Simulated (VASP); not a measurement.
# W12N in VASP: single point with PBE

Aim: the single point of W12N with PBE.

Everything below comes from runs of VASP 6.6.1. Logs are shortened: lines on timing, memory, paths and dates and some standing lists are left out, and cuts for length are marked.

## Step 1: The cell of the first run

The cell holds a slab with vacuum, 13 atoms: a = 5.709 Å, b = 5.709 Å, c = 19.445 Å, α = 90.00°, β = 90.00°, γ = 90.00°.

## Step 2: Single point, PBE

INCAR reads:

```
PREC     = Accurate       # precision mode
ENCUT    = 520            # plane-wave cutoff, eV
EDIFF    = 1E-6           # SCF threshold, eV
ISMEAR   = 0              # smearing method
SIGMA    = 0.1            # smearing width, eV
LREAL    = False          # projectors in reciprocal space
LASPH    = True           # aspherical terms in the spheres
NELM     = 120            # most SCF steps
ALGO     = Normal         # electronic algorithm
ISIF     = 2              # what is computed and relaxed
LWAVE    = False          # write WAVECAR
LCHARG   = True           # write CHGCAR
LDIPOL   = True         
IDIPOL   = 3            
DIPOL    = 0.5 0.5 0.320
GGA      = PE             # functional
LELF     = True           # ELF
LVHAR    = True         
LVACPOTAV= True         
NBANDS   = 98             # bands
GGA_COMPAT= False        
NELMDL   = -8
```

KPOINTS reads:

```
Automatic mesh
0
Gamma
  5 5 1
```

POSCAR reads:

```
W12N
1.0
    5.7094426449      0.0000000000      0.0000000000
    0.0000000000      5.7094426449      0.0000000000
    0.0000000000      0.0000000000     19.4446428585
W N
12 1
Direct
    0.2500000000      0.2500000000      0.2057121866
    0.2500000000      0.7500000000      0.2057121866
    0.7500000000      0.2500000000      0.2057121866
    0.7500000000      0.7500000000      0.2057121866
    0.0000000000      0.0000000000      0.3071173000
    0.0000000000      0.5000000000      0.3071173000
    0.5000000000      0.0000000000      0.3071173000
    0.5000000000      0.5000000000      0.3071173000
    0.2500000000      0.2500000000      0.4085774635
    0.2500000000      0.7500000000      0.4085774635
    0.7500000000      0.2500000000      0.4085774635
    0.7500000000      0.7500000000      0.4085774635
    0.4166666667      0.4166666667      0.4703578585
```

Potentials or basis: VASP PAW PBE potentials, release 64 (W_sv, N).

Run with:

```
$ cat potpaw_PBE.64/W_sv/POTCAR potpaw_PBE.64/N/POTCAR > POTCAR
$ mpirun -np 1 vasp_std > vasp.out
```

OUTCAR:

```text
PREC = Accurate
   ENCUT = 520
   EDIFF = 1E-6
   ISMEAR = 0
   LREAL = False
   LASPH = True
   NELM = 120
   ISIF = 2
   GGA = PE
   NELMDL = -8

 ion  position               nearest neighbor table
   1  0.250  0.250  0.206-   5 2.82   6 2.82   7 2.82   8 2.82   2 2.85   3 2.85   2 2.85   3 2.85

   2  0.250  0.750  0.206-   5 2.82   6 2.82   7 2.82   8 2.82   1 2.85   4 2.85   1 2.85   4 2.85

   3  0.750  0.250  0.206-   5 2.82   6 2.82   7 2.82   8 2.82   1 2.85   4 2.85   4 2.85   1 2.85

   4  0.750  0.750  0.206-   5 2.82   6 2.82   7 2.82   8 2.82   2 2.85   3 2.85   3 2.85   2 2.85

   5  0.000  0.000  0.307-   1 2.82   2 2.82   3 2.82   4 2.82   9 2.82  10 2.82  11 2.82  12 2.82
                             6 2.85   7 2.85   6 2.85   7 2.85
   6  0.000  0.500  0.307-   1 2.82   2 2.82   3 2.82   4 2.82   9 2.82  10 2.82  11 2.82  12 2.82
                             5 2.85   8 2.85   5 2.85   8 2.85
   7  0.500  0.000  0.307-   1 2.82   2 2.82   3 2.82   4 2.82   9 2.82  10 2.82  11 2.82  12 2.82
                             5 2.85   8 2.85   8 2.85   5 2.85
   8  0.500  0.500  0.307-   1 2.82   2 2.82   3 2.82   4 2.82   9 2.82  10 2.82  11 2.82  12 2.82
                             6 2.85   7 2.85   7 2.85   6 2.85
   9  0.250  0.250  0.409-  13 1.80   6 2.82   7 2.82   8 2.82   5 2.82  11 2.85  10 2.85  10 2.85
                            11 2.85
  10  0.250  0.750  0.409-  13 2.44   6 2.82   7 2.82   8 2.82   5 2.82  12 2.85   9 2.85   9 2.85
                            12 2.85
  11  0.750  0.250  0.409-  13 2.44   6 2.82   7 2.82   8 2.82   5 2.82  12 2.85   9 2.85  12 2.85
                             9 2.85
  12  0.750  0.750  0.409-   5 2.82   6 2.82   7 2.82   8 2.82  10 2.85  11 2.85  11 2.85  10 2.85

  13  0.417  0.417  0.470-   9 1.80  10 2.44  11 2.44

  LATTYP: Found a simple tetragonal cell.
 ALAT       =     5.7094426449
 C/A-ratio  =     3.4056989566

  Lattice vectors:

 A1 = (   5.7094426449,   0.0000000000,   0.0000000000)
 A2 = (   0.0000000000,   5.7094426449,   0.0000000000)
 A3 = (   0.0000000000,   0.0000000000,  19.4446428585)

Analysis of symmetry for initial positions (statically):
=====================================================================
 Subroutine PRICEL returns:
 Original cell was already a primitive cell.

 Routine SETGRP: Setting up the symmetry group for a
 simple tetragonal supercell.

 Subroutine GETGRP returns: Found  2 space group operations
 (whereof  2 operations were pure point group operations)
 out of a pool of 16 trial point group operations.

The static configuration has the point symmetry C_1h.

Analysis of symmetry for dynamics (positions and initial velocities):
=====================================================================
 Subroutine PRICEL returns:
 Original cell was already a primitive cell.

 Routine SETGRP: Setting up the symmetry group for a
 simple tetragonal supercell.

 Subroutine GETGRP returns: Found  2 space group operations
 (whereof  2 operations were pure point group operations)
 out of a pool of 16 trial point group operations.

The dynamic configuration has the point symmetry C_1h.

 Subroutine INISYM returns: Found  2 space group operations
 (whereof  2 operations are pure point group operations),
 and found     1 'primitive' translations

----------------------------------------------------------------------------------------

                                     Primitive cell

  volume of cell :     633.8513

  direct lattice vectors                    reciprocal lattice vectors
     5.709442645  0.000000000  0.000000000     0.175148445  0.000000000  0.000000000
     0.000000000  5.709442645  0.000000000     0.000000000  0.175148445  0.000000000
     0.000000000  0.000000000 19.444642858     0.000000000  0.000000000  0.051428047

  length of vectors
     5.709442645  5.709442645 19.444642858     0.175148445  0.175148445  0.051428047

  position of ions in fractional coordinates (direct lattice)
     0.250000000  0.250000000  0.205712187
     0.250000000  0.750000000  0.205712187
     0.750000000  0.250000000  0.205712187
     0.750000000  0.750000000  0.205712187
     0.000000000  0.000000000  0.307117300
     0.000000000  0.500000000  0.307117300
     0.500000000  0.000000000  0.307117300
     0.500000000  0.500000000  0.307117300
     0.250000000  0.250000000  0.408577464
     0.250000000  0.750000000  0.408577464
     0.750000000  0.250000000  0.408577464
     0.750000000  0.750000000  0.408577464
     0.416666667  0.416666667  0.470357859

  ion indices of the primitive-cell ions
   primitive index   ion index
                 1           1
                 2           2
                 3           3
                 4           4
                 5           5
                 6           6
                 7           7
                 8           8
                 9           9
                10          10
                11          11
                12          12
                13          13

----------------------------------------------------------------------------------------

 KPOINTS: Automatic mesh

Automatic generation of k-mesh.
 Grid dimensions read from file:
 generate k-points for:    5    5    1

 Generating k-lattice:

  Cartesian coordinates                     Fractional coordinates (reciprocal lattice)
     0.035029689  0.000000000  0.000000000     0.200000000  0.000000000  0.000000000
     0.000000000  0.035029689  0.000000000     0.000000000  0.200000000  0.000000000
     0.000000000  0.000000000  0.051428047     0.000000000  0.000000000  1.000000000

  Length of vectors
     0.035029689  0.035029689  0.051428047

  Shift w.r.t. Gamma in fractional coordinates (k-lattice)
     0.000000000  0.000000000  0.000000000

 Subroutine IBZKPT returns following result:
 ===========================================

 Found      9 irreducible k-points:

 Following reciprocal coordinates:
            Coordinates               Weight
  0.000000  0.000000  0.000000      1.000000
  0.200000  0.000000  0.000000      4.000000
  0.400000  0.000000  0.000000      4.000000
  0.200000  0.200000  0.000000      2.000000
 -0.200000  0.200000  0.000000      2.000000
  0.400000  0.200000  0.000000      4.000000
 -0.200000  0.400000  0.000000      4.000000
  0.400000  0.400000  0.000000      2.000000
 -0.400000  0.400000  0.000000      2.000000
   k-points           NKPTS =      9   k-points in BZ     NKDIM =      9   number of bands    NBANDS=     98
   number of dos      NEDOS =    301   number of ions     NIONS =     13
   total plane-waves  NPLWV = 264600
   dimension x,y,z NGX =    42 NGY =   42 NGZ =  150
   dimension x,y,z NGXF=    84 NGYF=   84 NGZF=  300
   ions per type =              12   1
   NGX,Y,Z   is equivalent  to a cutoff of  12.23, 12.23, 12.82 a.u.
   NGXF,Y,Z  is equivalent  to a cutoff of  24.46, 24.46, 25.65 a.u.
 SYSTEM =  unknown system
   PREC   = accura    normal or accurate (medium, high low for compatibility)
   ISTART =      0    job   : 0-new  1-cont  2-samecut
   ICHARG =      2    charge: 1-file 2-atom 10-const
   ISPIN  =      1    spin polarized calculation?
   LNONCOLLINEAR =      F non collinear calculations
   LSORBIT =      F    spin-orbit coupling
   LASPH  =      T    aspherical Exc in radial PAW
   ENCUT  =  520.0 eV  38.22 Ry    6.18 a.u.  10.62 10.62 36.15*2*pi/ulx,y,z
   NELM   =    120;   NELMIN=  2; NELMDL= -8     # of ELM steps
   EDIFF  = 0.1E-05   stopping-criterion for ELM
   LREAL  =      F    real-space projection
[... 7 lines left out ...]
   TEBEG  =    0.0;   TEEND  =   0.0 temperature during run
   PSTRESS=    0.0 pullay stress
   NELECT =     173.0000    total number of electrons
   NUPDOWN=      -1.0000    fix difference up-down
   EMIN   =  10.00;   EMAX   =-10.00  energy-range for DOS
   EFERMI =   0.00;   METHOD = LEGACY
   ISMEAR =     0;   SIGMA  =   0.10  broadening in eV -4-tet -1-fermi 0-gaus
   EFERMI_NEDOS =   21; number of points for ismear=-14 and -15
   IALGO  =     38    algorithm
   IMIX   =      4    mixing-type and parameters
     AMIX     =   0.40;   BMIX     =  1.00
     AMIX_MAG =   1.60;   BMIX_MAG =  1.00
  volume/ion in A,a.u.               =      48.76       329.03
  Fermi-wavevector in a.u.,A,eV,Ry     =   1.061926  2.006750 15.343121  1.127688
  Thomas-Fermi vector in A             =   2.197359
   LORBIT       =      0    0 simple, 1 ext, 2 COOP (PROOUT), +10 PAW based schemes
   GGA     = PE    functional components
   LHFCALC =     F    Hartree Fock is set to
   AEXX    =    0.0000 exact exchange contribution
   IVDW    =     0    specifies the selected vdW correction
   LEPSILON=     F    determine dielectric tensor
   LRPA    =     F    only Hartree local field effects (RPA)
 non-spin polarized calculation
 Gauss-broadening in eV      SIGMA  =   0.10
  energy-cutoff  :      520.00
  volume of cell :      633.85
 maximum number of plane-waves:     17090
   NGX = 21   NGY = 21   NGZ = 73

 dipolmoment           0.000000      0.000000     -0.119192 electrons x Angstroem

 number of electron     173.0000024 magnetization

 dipolmoment           0.000000      0.000000      0.072606 electrons x Angstroem

 Free energy of the ion-electron system (eV)
  ---------------------------------------------------
  ext. energy  EPLUGINS =         0.00000000
  ---------------------------------------------------
  free energy    TOTEN  =      -145.43921705 eV

  energy without entropy =     -145.32145537  energy(sigma->0) =     -145.38033621

 E-fermi :   0.2194     XC(G=0):  -5.3853

 val. band max:        0.2126562369   @ k =   0.0000   0.0000   0.0000
 cond. band min:       0.2230906742   @ k =   0.4000   0.0000   0.0000
 fundamental gap:      0.0104344373
 Fermi energy:         0.2193578831

 k-point     1 :       0.0000    0.0000    0.0000
  band No.  band energies     occupation
      1     -73.7318      2.00000
      2     -73.7188      2.00000
      3     -73.6181      2.00000
      4     -73.5960      2.00000
      5     -73.5728      2.00000
      6     -73.5693      2.00000
[... 90 lines left out ...]
     97       2.1286      0.00000
     98       2.1925      0.00000

 k-point     2 :       0.2000    0.0000    0.0000
  band No.  band energies     occupation
      1     -73.7298      2.00000
      2     -73.7192      2.00000
      3     -73.6145      2.00000
      4     -73.5968      2.00000
      5     -73.5751      2.00000
      6     -73.5681      2.00000
[... 696 lines left out ...]
     97       1.1882      0.00000
     98       1.4151      0.00000

 k-point     9 :      -0.4000    0.4000    0.0000
  band No.  band energies     occupation
      1     -73.7214      2.00000
      2     -73.7201      2.00000
      3     -73.6012      2.00000
      4     -73.5954      2.00000
      5     -73.5729      2.00000
      6     -73.5717      2.00000
[... 90 lines left out ...]
     97       1.1366      0.00000
     98       1.4195      0.00000

------------------------ aborting loop because EDIFF is reached ----------------------------------------

  FORCE on cell =-STRESS in cart. coord.  units (eV):
  Direction    XX          YY          ZZ          XY          YZ          ZX
  --------------------------------------------------------------------------------------
  -------------------------------------------------------------------------------------
  Total      -24.0477548    -24.0477548      3.2764481      1.5828050      1.6148560      1.6148545
  in kB      -60.7851814    -60.7851814      8.2818331      4.0008346      4.0818494      4.0818457
  external PRESSURE =     -37.7628432 kB  Pullay stress =       0.0000000 kB

 VOLUME and BASIS-vectors are now :
 -----------------------------------------------------------------------------
  energy-cutoff  :      520.00
  volume of cell :      633.85
      direct lattice vectors                 reciprocal lattice vectors
     5.709442645  0.000000000  0.000000000     0.175148445  0.000000000  0.000000000
     0.000000000  5.709442645  0.000000000     0.000000000  0.175148445  0.000000000
     0.000000000  0.000000000 19.444642858     0.000000000  0.000000000  0.051428047

 POSITION                                       TOTAL-FORCE (eV/Angst)
 -----------------------------------------------------------------------------------
      1.42736      1.42736      4.00000         0.067274      0.067274     -0.033962
      1.42736      4.28208      4.00000         0.062714     -0.039282     -0.144693
      4.28208      1.42736      4.00000        -0.039282      0.062714     -0.144693
      4.28208      4.28208      4.00000        -0.064830     -0.064830     -0.253973
      0.00000      0.00000      5.97179        -0.080819     -0.080819     -0.272582
      0.00000      2.85472      5.97179        -0.235267      0.235820      0.214510
      2.85472      0.00000      5.97179         0.235820     -0.235267      0.214510
      2.85472      2.85472      5.97179         0.149756      0.149756     -0.632217
      1.42736      1.42736      7.94464        -1.276969     -1.276969      0.119056
      1.42736      4.28208      7.94464         0.513505     -0.726312      0.386218
      4.28208      1.42736      7.94464        -0.726312      0.513505      0.386218
      4.28208      4.28208      7.94464        -0.149408     -0.149408     -0.019379
      2.37893      2.37893      9.14594         1.543818      1.543818      0.180988
 -----------------------------------------------------------------------------------
    total drift:                                0.000002      0.000002      0.000696

  FREE ENERGIE OF THE ION-ELECTRON SYSTEM (eV)
  ---------------------------------------------------
  free  energy   TOTEN  =      -145.4392170475 eV

  energy  without entropy=     -145.3214553683  energy(sigma->0) =     -145.38033621

 vacuum level on the upper side and lower side of the slab         5.261         4.858
```

It took 62 min on 1 thread of Intel Xeon 8259CL, shared host; peak memory 0.82 GiB.

What came out:

```
Free energy            : -145.4392 eV
Largest force          : 2.191 eV/Å
Band gap on the k mesh : zero (an odd number of electrons rules out a gap without spin polarisation)
```

Forces in eV/Å, atoms in the order of the input:
```
W    0.067  0.067 -0.034
W    0.063 -0.039 -0.145
W   -0.039  0.063 -0.145
W   -0.065 -0.065 -0.254
W   -0.081 -0.081 -0.273
W   -0.235  0.236  0.215
W    0.236 -0.235  0.215
W    0.150  0.150 -0.632
W   -1.277 -1.277  0.119
W    0.514 -0.726  0.386
W   -0.726  0.514  0.386
W   -0.149 -0.149 -0.019
N    1.544  1.544  0.181
```

Caveat: spin-orbit coupling is left out, which moves the levels of the heavy elements.
